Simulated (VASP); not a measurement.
# Ga16As15 (a cell with a defect) in VASP: a series of runs

Ga16As15 (a cell with a defect) is run at these levels: PBE; tasks: single point.

Program: VASP 6.6.1. These are calculated values, not measurements. Logs are shortened: lines on timing, memory, paths and dates and some standing lists are left out, and cuts for length are marked.

## (1) The cell of the first run

The cell holds a defect, 31 atoms: a = 9.812 Å, b = 9.812 Å, c = 9.812 Å, α = 109.47°, β = 109.47°, γ = 109.47°.

## (2) Single point, PBE, collinear spin

INCAR reads:

```
SYSTEM = Ga16As15
PREC = Accurate ; ENCUT = 400
EDIFF = 1E-6 ; ISMEAR = 0
SIGMA = 0.01 ; LREAL = Auto
LASPH = .TRUE. ; NELM = 200
ALGO = Normal ; ISIF = 2
LWAVE = .FALSE. ; LCHARG = .TRUE.
ISPIN = 2 ; MAGMOM = 0.05 0.01 0.01 0.01 0.01 0.05 0.05 0.01 0.01 0.05 0.01 0.01 0.01 0.01 0.01 0.01 0.01 0.01 0.01 0.01 0.01 0.01 0.03 0.01 0.01 0.01 0.01 0.01 0.03 0.01 0.03
LORBIT = 11 ; NUPDOWN = 1.0
GGA = PE ; LELF = .TRUE.
LVHAR = .TRUE. ; NBANDS = 166
GGA_COMPAT = .FALSE.
```

KPOINTS reads:

```
Automatic mesh
0
Gamma
  1 1 1
  0.25 0.25 0.25
```

POSCAR reads:

```
Ga16As15
1.0
   -5.6649742000      5.6649742000     -5.6649742000
    5.6649742000      5.6649742000      5.6649742000
    5.6649742000     -5.6649742000     -5.6649742000
Ga As
16 15
Direct
    0.0000000000      0.0000000000      0.0000000000
    0.0000000000      0.2500000000      0.7500000000
    0.0000000000      0.5000000000      0.5000000000
    0.0000000000      0.7500000000      0.2500000000
    0.2500000000      0.0000000000      0.7500000000
    0.2500000000      0.2500000000      0.5000000000
    0.2500000000      0.5000000000      0.2500000000
    0.2500000000      0.7500000000      0.0000000000
    0.5000000000      0.0000000000      0.5000000000
    0.5000000000      0.2500000000      0.2500000000
    0.5000000000      0.5000000000      0.0000000000
    0.5000000000      0.7500000000      0.7500000000
    0.7500000000      0.0000000000      0.2500000000
    0.7500000000      0.2500000000      0.0000000000
    0.7500000000      0.5000000000      0.7500000000
    0.7500000000      0.7500000000      0.5000000000
    0.0000000000      0.0000000000      0.7500000000
    0.0000000000      0.2500000000      0.5000000000
    0.0000000000      0.5000000000      0.2500000000
    0.0000000000      0.7500000000      0.0000000000
    0.2500000000      0.0000000000      0.5000000000
    0.2500000000      0.5000000000      0.0000000000
    0.2500000000      0.7500000000      0.7500000000
    0.5000000000      0.0000000000      0.2500000000
    0.5000000000      0.2500000000      0.0000000000
    0.5000000000      0.5000000000      0.7500000000
    0.5000000000      0.7500000000      0.5000000000
    0.7500000000      0.0000000000      0.0000000000
    0.7500000000      0.2500000000      0.7500000000
    0.7500000000      0.5000000000      0.5000000000
    0.7500000000      0.7500000000      0.2500000000
```

Potentials or basis: VASP PAW PBE potentials, release 64 (Ga_d, As).

Run with:

```console
$ cat potpaw_PBE.64/Ga_d/POTCAR potpaw_PBE.64/As/POTCAR > POTCAR
$ mpirun -np 1 vasp_std > vasp.out
```

OUTCAR:

```text
SYSTEM = Ga16As15
   PREC = Accurate
   ENCUT = 400
   EDIFF = 1E-6
   ISMEAR = 0
   LREAL = Auto
   LASPH = .TRUE.
   NELM = 200
   ISIF = 2
   ISPIN = 2
   LORBIT = 11
   NUPDOWN = 1.0
   GGA = PE

 ion  position               nearest neighbor table
   1  0.000  0.000  0.000-  17 2.45  20 2.45  28 2.45
   2  0.000  0.250  0.750-  17 2.45  18 2.45  22 2.45  29 2.45
   3  0.000  0.500  0.500-  18 2.45  19 2.45  23 2.45  30 2.45
   4  0.000  0.750  0.250-  19 2.45  20 2.45  21 2.45  31 2.45
   5  0.250  0.000  0.750-  17 2.45  21 2.45  23 2.45  25 2.45
   6  0.250  0.250  0.500-  18 2.45  21 2.45  26 2.45
   7  0.250  0.500  0.250-  19 2.45  22 2.45  27 2.45
   8  0.250  0.750  0.000-  20 2.45  22 2.45  23 2.45  24 2.45
   9  0.500  0.000  0.500-  21 2.45  24 2.45  27 2.45  29 2.45
  10  0.500  0.250  0.250-  24 2.45  25 2.45  30 2.45
  11  0.500  0.500  0.000-  22 2.45  25 2.45  26 2.45  31 2.45
  12  0.500  0.750  0.750-  23 2.45  26 2.45  27 2.45  28 2.45
  13  0.750  0.000  0.250-  18 2.45  24 2.45  28 2.45  31 2.45
  14  0.750  0.250  0.000-  19 2.45  25 2.45  28 2.45  29 2.45
  15  0.750  0.500  0.750-  20 2.45  26 2.45  29 2.45  30 2.45
  16  0.750  0.750  0.500-  17 2.45  27 2.45  30 2.45  31 2.45
[... 13 lines left out ...]
  30  0.750  0.500  0.500-   3 2.45  10 2.45  15 2.45  16 2.45
  31  0.750  0.750  0.250-   4 2.45  11 2.45  13 2.45  16 2.45

  LATTYP: Found a body centered cubic cell.
 ALAT       =    11.3299484000

  Lattice vectors:

 A1 = (  -5.6649742000,   5.6649742000,  -5.6649742000)
 A2 = (   5.6649742000,   5.6649742000,   5.6649742000)
 A3 = (   5.6649742000,  -5.6649742000,  -5.6649742000)

Analysis of symmetry for initial positions (statically):
=====================================================================
 Subroutine PRICEL returns:
 Original cell was already a primitive cell.

 Routine SETGRP: Setting up the symmetry group for a
 body centered cubic supercell.

 Subroutine GETGRP returns: Found 24 space group operations
 (whereof  6 operations were pure point group operations)
 out of a pool of 48 trial point group operations.

The static configuration has the point symmetry C_3v.
 The point group associated with its full space group is T_d .

Analysis of symmetry for dynamics (positions and initial velocities):
=====================================================================
 Subroutine PRICEL returns:
 Original cell was already a primitive cell.

 Routine SETGRP: Setting up the symmetry group for a
 body centered cubic supercell.

 Subroutine GETGRP returns: Found 24 space group operations
 (whereof  6 operations were pure point group operations)
 out of a pool of 48 trial point group operations.

The dynamic configuration has the point symmetry C_3v.
 The point group associated with its full space group is T_d .

Analysis of structural, dynamic, and magnetic symmetry:
=====================================================================
 Subroutine PRICEL returns:
 Original cell was already a primitive cell.

 Routine SETGRP: Setting up the symmetry group for a
 body centered cubic supercell.

 Subroutine GETGRP returns: Found 24 space group operations
 (whereof  6 operations were pure point group operations)
 out of a pool of 48 trial point group operations.

The overall configuration has the point symmetry C_3v.
 The point group associated with its full space group is T_d .

 Subroutine INISYM returns: Found 24 space group operations
 (whereof  6 operations are pure point group operations),
 and found     1 'primitive' translations

----------------------------------------------------------------------------------------

                                     Primitive cell

  volume of cell :     727.1999

  direct lattice vectors                    reciprocal lattice vectors
    -5.664974200  5.664974200 -5.664974200     0.000000000  0.088261655 -0.088261655
     5.664974200  5.664974200  5.664974200     0.088261655  0.088261655  0.000000000
     5.664974200 -5.664974200 -5.664974200     0.088261655  0.000000000 -0.088261655

  length of vectors
     9.812023138  9.812023138  9.812023138     0.124820830  0.124820830  0.124820830

  position of ions in fractional coordinates (direct lattice)
[... 98 lines left out ...]
   dimension x,y,z NGX =    64 NGY =   64 NGZ =   64
   dimension x,y,z NGXF=   128 NGYF=  128 NGZF=  128
   ions per type =              16  15
   NGX,Y,Z   is equivalent  to a cutoff of  10.84, 10.84, 10.84 a.u.
   NGXF,Y,Z  is equivalent  to a cutoff of  21.69, 21.69, 21.69 a.u.
 SYSTEM =  Ga16As15
   PREC   = accura    normal or accurate (medium, high low for compatibility)
   ISTART =      0    job   : 0-new  1-cont  2-samecut
   ICHARG =      2    charge: 1-file 2-atom 10-const
   ISPIN  =      2    spin polarized calculation?
   LNONCOLLINEAR =      F non collinear calculations
   LSORBIT =      F    spin-orbit coupling
   LASPH  =      T    aspherical Exc in radial PAW
   ENCUT  =  400.0 eV  29.40 Ry    5.42 a.u.  16.00 16.00 16.00*2*pi/ulx,y,z
   NELM   =    200;   NELMIN=  2; NELMDL= -5     # of ELM steps
   EDIFF  = 0.1E-05   stopping-criterion for ELM
   LREAL  =      T    real-space projection
   EDIFFG = 0.1E-04   stopping-criterion for IOM
   NSW    =      0    number of steps for IOM
   IBRION =     -1    ionic relax: 0-MD 1-quasi-New 2-CG
   NFREE  =      0    steps in history (QN), initial steepest desc. (CG)
   ISIF   =      2    stress and relaxation
   ISYM   =      2    0-nonsym 1-usesym 2-fastsym
   POTIM  = 0.5000    time-step for ionic-motion
   TEBEG  =    0.0;   TEEND  =   0.0 temperature during run
   PSTRESS=    0.0 pullay stress
   NELECT =     283.0000    total number of electrons
   NUPDOWN=       1.0000    fix difference up-down
   EMIN   =  10.00;   EMAX   =-10.00  energy-range for DOS
   EFERMI =   0.00;   METHOD = LEGACY
   ISMEAR =     0;   SIGMA  =   0.01  broadening in eV -4-tet -1-fermi 0-gaus
   EFERMI_NEDOS =   21; number of points for ismear=-14 and -15
   IALGO  =     38    algorithm
   IMIX   =      4    mixing-type and parameters
     AMIX     =   0.40;   BMIX     =  1.00
     AMIX_MAG =   1.60;   BMIX_MAG =  1.00
  volume/ion in A,a.u.               =      23.46       158.30
  Fermi-wavevector in a.u.,A,eV,Ry     =   1.195232  2.258662 19.437019  1.428581
  Thomas-Fermi vector in A             =   2.331203
   LORBIT       =     11    0 simple, 1 ext, 2 COOP (PROOUT), +10 PAW based schemes
   GGA     = PE    functional components
   LHFCALC =     F    Hartree Fock is set to
   AEXX    =    0.0000 exact exchange contribution
   IVDW    =     0    specifies the selected vdW correction
   LEPSILON=     F    determine dielectric tensor
   LRPA    =     F    only Hartree local field effects (RPA)
 spin polarized calculation
 Gauss-broadening in eV      SIGMA  =   0.01
  energy-cutoff  :      400.00
  volume of cell :      727.20
 maximum number of plane-waves:     13172
 NGX is ok and might be reduce to    64
   NGX = 31   NGY = 31   NGZ = 31

 number of electron     283.0000084 magnetization       1.0000224

 Free energy of the ion-electron system (eV)
  ---------------------------------------------------
  ext. energy  EPLUGINS =         0.00000000
  ---------------------------------------------------
  free energy    TOTEN  =      -122.23187854 eV

  energy without entropy =     -122.22416543  energy(sigma->0) =     -122.22802199

 E-fermi :   3.1338     XC(G=0):  -9.4097

 val. band max:        3.0303321196   @ k =   0.2500   0.2500   0.2500
 cond. band min:       4.7212924993   @ k =   0.2500   0.2500   0.2500
 fundamental gap:      1.6909603797
 Fermi energy:         4.7182469910

 spin component 1

 k-point     1 :       0.2500    0.2500    0.2500
  band No.  band energies     occupation
      1     -11.2811      1.00000
      2     -11.2811      1.00000
      3     -11.2811      1.00000
      4     -11.2747      1.00000
      5     -11.2747      1.00000
      6     -11.2747      1.00000
[... 145 lines left out ...]
    152       5.8517      0.00000
    153       5.8517      0.00000
 Fermi energy:         3.1338289121

 spin component 2

 k-point     1 :       0.2500    0.2500    0.2500
  band No.  band energies     occupation
      1     -11.2770      1.00000
      2     -11.2770      1.00000
      3     -11.2770      1.00000
      4     -11.2702      1.00000
      5     -11.2702      1.00000
      6     -11.2702      1.00000
[... 145 lines left out ...]
    152       5.8738      0.00000
    153       5.8738      0.00000
 [bands above 153 left out]

------------------------ aborting loop because EDIFF is reached ----------------------------------------

  FORCE on cell =-STRESS in cart. coord.  units (eV):
  Direction    XX          YY          ZZ          XY          YZ          ZX
  --------------------------------------------------------------------------------------
  -------------------------------------------------------------------------------------
  Total       13.2757067     13.2757067     13.2757067      0.0000000      0.0000000      0.0000000
  in kB       29.2492296     29.2492296     29.2492296      0.0000000      0.0000000      0.0000000
  external PRESSURE =      29.2492296 kB  Pullay stress =       0.0000000 kB

 VOLUME and BASIS-vectors are now :
 -----------------------------------------------------------------------------
  energy-cutoff  :      400.00
  volume of cell :      727.20
      direct lattice vectors                 reciprocal lattice vectors
    -5.664974200  5.664974200 -5.664974200     0.000000000  0.088261655 -0.088261655
     5.664974200  5.664974200  5.664974200     0.088261655  0.088261655  0.000000000
     5.664974200 -5.664974200 -5.664974200     0.088261655  0.000000000 -0.088261655

 POSITION                                       TOTAL-FORCE (eV/Angst)
 -----------------------------------------------------------------------------------
      0.00000      0.00000      0.00000         0.318693      0.318693     -0.318693
      5.66497     -2.83249     -2.83249         0.019782     -0.019782     -0.043011
      5.66497      0.00000      0.00000        -0.043011      0.019782     -0.019782
      5.66497      2.83249      2.83249         0.019782      0.043011      0.019782
      2.83249     -2.83249     -5.66497         0.043011     -0.019782     -0.019782
      2.83249      0.00000     -2.83249        -0.318693      0.318693      0.318693
[... 23 lines left out ...]
      1.41624      4.24873     -4.24873         0.109635     -0.040498      0.040498
      1.41624      7.08122     -1.41624        -0.000000     -0.000000     -0.000000
 -----------------------------------------------------------------------------------
    total drift:                               -0.000014     -0.000018      0.000014

  FREE ENERGIE OF THE ION-ELECTRON SYSTEM (eV)
  ---------------------------------------------------
  free  energy   TOTEN  =      -122.2318785442 eV

  energy  without entropy=     -122.2241654282  energy(sigma->0) =     -122.22802199

 total charge

# of ion       s       p       d       tot
------------------------------------------
    1        0.938   0.676   9.971  11.585
    2        0.877   0.800   9.994  11.671
    3        0.877   0.800   9.994  11.671
    4        0.877   0.800   9.994  11.671
    5        0.877   0.800   9.994  11.671
    6        0.938   0.676   9.971  11.585
[... 23 lines left out ...]
   30        1.207   1.602   0.031   2.840
   31        1.205   1.605   0.031   2.840
--------------------------------------------------
tot         32.372  36.337 160.276 228.985

 magnetization (x)

# of ion       s       p       d       tot
------------------------------------------
    1        0.035   0.026   0.000   0.060
    2        0.006   0.004   0.001   0.011
    3        0.006   0.004   0.001   0.011
    4        0.006   0.004   0.001   0.011
    5        0.006   0.004   0.001   0.011
    6        0.035   0.026   0.000   0.060
[... 23 lines left out ...]
   30        0.004   0.007   0.001   0.012
   31        0.007   0.018   0.000   0.025
--------------------------------------------------
tot          0.284   0.286   0.023   0.593
```

It took 18 min on 1 thread of Intel Xeon 8259CL, shared host; peak memory 0.79 GiB.

Results:

```
Free energy                                           : -122.2319 eV
Pressure                                              : 2.9 GPa
Largest force                                         : 0.552 eV/Å
Net moment                                            : 1.00 μB per cell
Site moments                                          : Ga +0.06, +0.01 (each value once); As +0.01, +0.03 (each value once) μB
Valence electrons inside the program's atomic spheres : Ga 11.59, 11.67 (each value once); As 2.84
```

Forces in eV/Å, atoms in the order of the input:
```
Ga   0.319  0.319 -0.319
Ga   0.020 -0.020 -0.043
Ga  -0.043  0.020 -0.020
Ga   0.020  0.043  0.020
Ga   0.043 -0.020 -0.020
Ga  -0.319  0.319  0.319
Ga  -0.319 -0.319 -0.319
Ga   0.043  0.020  0.020
Ga   0.020  0.020  0.043
Ga   0.319 -0.319  0.319
Ga   0.020 -0.043 -0.020
Ga  -0.043 -0.020  0.020
Ga  -0.020  0.043 -0.020
Ga  -0.020  0.020 -0.043
Ga  -0.020 -0.020  0.043
Ga  -0.020 -0.043  0.020
As   0.040  0.110 -0.040
As  -0.040  0.040  0.110
As  -0.040 -0.110 -0.040
As   0.040  0.040 -0.110
As  -0.110  0.040  0.040
As  -0.110 -0.040 -0.040
As   0.000  0.000  0.000
As   0.040 -0.110  0.040
As   0.040 -0.040  0.110
As  -0.040  0.110  0.040
As  -0.040 -0.040 -0.110
As   0.110  0.040 -0.040
As   0.000  0.000  0.000
As   0.110 -0.040  0.040
As   0.000  0.000  0.000
```

Caveat: the k points lie up to 0.78 Å⁻¹ apart; the total moment is fixed, so each spin has its own Fermi level.

## (3) Single point, PBE, collinear spin

INCAR reads:

```
SYSTEM = Ga16As15
ALGO = Normal
EDIFF = 1E-6
ENCUT = 400
GGA = PE
GGA_COMPAT = .False.
ISIF = 2
ISMEAR = 0
ISPIN = 2
LASPH = .True.
LCHARG = .False.
LORBIT = 11
LREAL = Auto
LWAVE = .False.
MAGMOM = 0 0.01 0.01 0.01 0.01 0 0 0.01 0.01 0 0.01 0.01 0.01 0.01 0.01 0.01 0.03 0.03 0.03 0.03 0.03 0.03 0.04 0.03 0.03 0.03 0.03 0.03 0.04 0.03 0.04
NBANDS = 166
NELECT = 281.0
NELM = 200
NUPDOWN = 1.0
PREC = Accurate
SIGMA = 0.01
```

KPOINTS is that of step 2.

POSCAR is that of step 2.

Potentials or basis: VASP PAW PBE potentials, release 64 (Ga_d, As).

Run with:

```console
$ cat potpaw_PBE.64/Ga_d/POTCAR potpaw_PBE.64/As/POTCAR > POTCAR
$ mpirun -np 1 vasp_std > vasp.out
```

Wall time 16 min (1 thread of Intel Xeon 8259CL, shared host); peak memory 0.79 GiB.

It converged, with:

| Item | Value |
| --- | --- |
| Free energy | -129.9354 eV |
| Largest force | 0.320 eV/Å |
| Net moment | 1.00 μB per cell |
| Site moments | Ga +0.00, +0.01 (each value once); As +0.03, +0.04 (each value once) μB |
| Valence electrons inside the program's atomic spheres | Ga 11.54, 11.64 (each value once); As 2.81 |

Forces on the atoms (eV/Å):
```
Ga   0.185  0.185 -0.185
Ga  -0.010  0.010 -0.095
Ga  -0.095 -0.010  0.010
Ga  -0.010  0.095 -0.010
Ga   0.095  0.010  0.010
Ga  -0.185  0.185  0.185
Ga  -0.185 -0.185 -0.185
Ga   0.095 -0.010 -0.010
Ga  -0.010 -0.010  0.095
Ga   0.185 -0.185  0.185
Ga  -0.010 -0.095  0.010
Ga  -0.095  0.010 -0.010
Ga   0.010  0.095  0.010
Ga   0.010 -0.010 -0.095
Ga   0.010  0.010  0.095
Ga   0.010 -0.095 -0.010
As   0.099  0.095 -0.099
As  -0.099  0.099  0.095
As  -0.099 -0.095 -0.099
As   0.099  0.099 -0.095
As  -0.095  0.099  0.099
As  -0.095 -0.099 -0.099
As   0.000  0.000  0.000
As   0.099 -0.095  0.099
As   0.099 -0.099  0.095
As  -0.099  0.095  0.099
As  -0.099 -0.099 -0.095
As   0.095  0.099 -0.099
As   0.000  0.000  0.000
As   0.095 -0.099  0.099
As   0.000  0.000  0.000
```

Caveat: the k points lie up to 0.78 Å⁻¹ apart; the cell carries a net charge on a neutralising background, which shifts energy and pressure; the cell is charged against a uniform background, so pressure and absolute levels hang on convention; the total moment is fixed, so each spin has its own Fermi level.
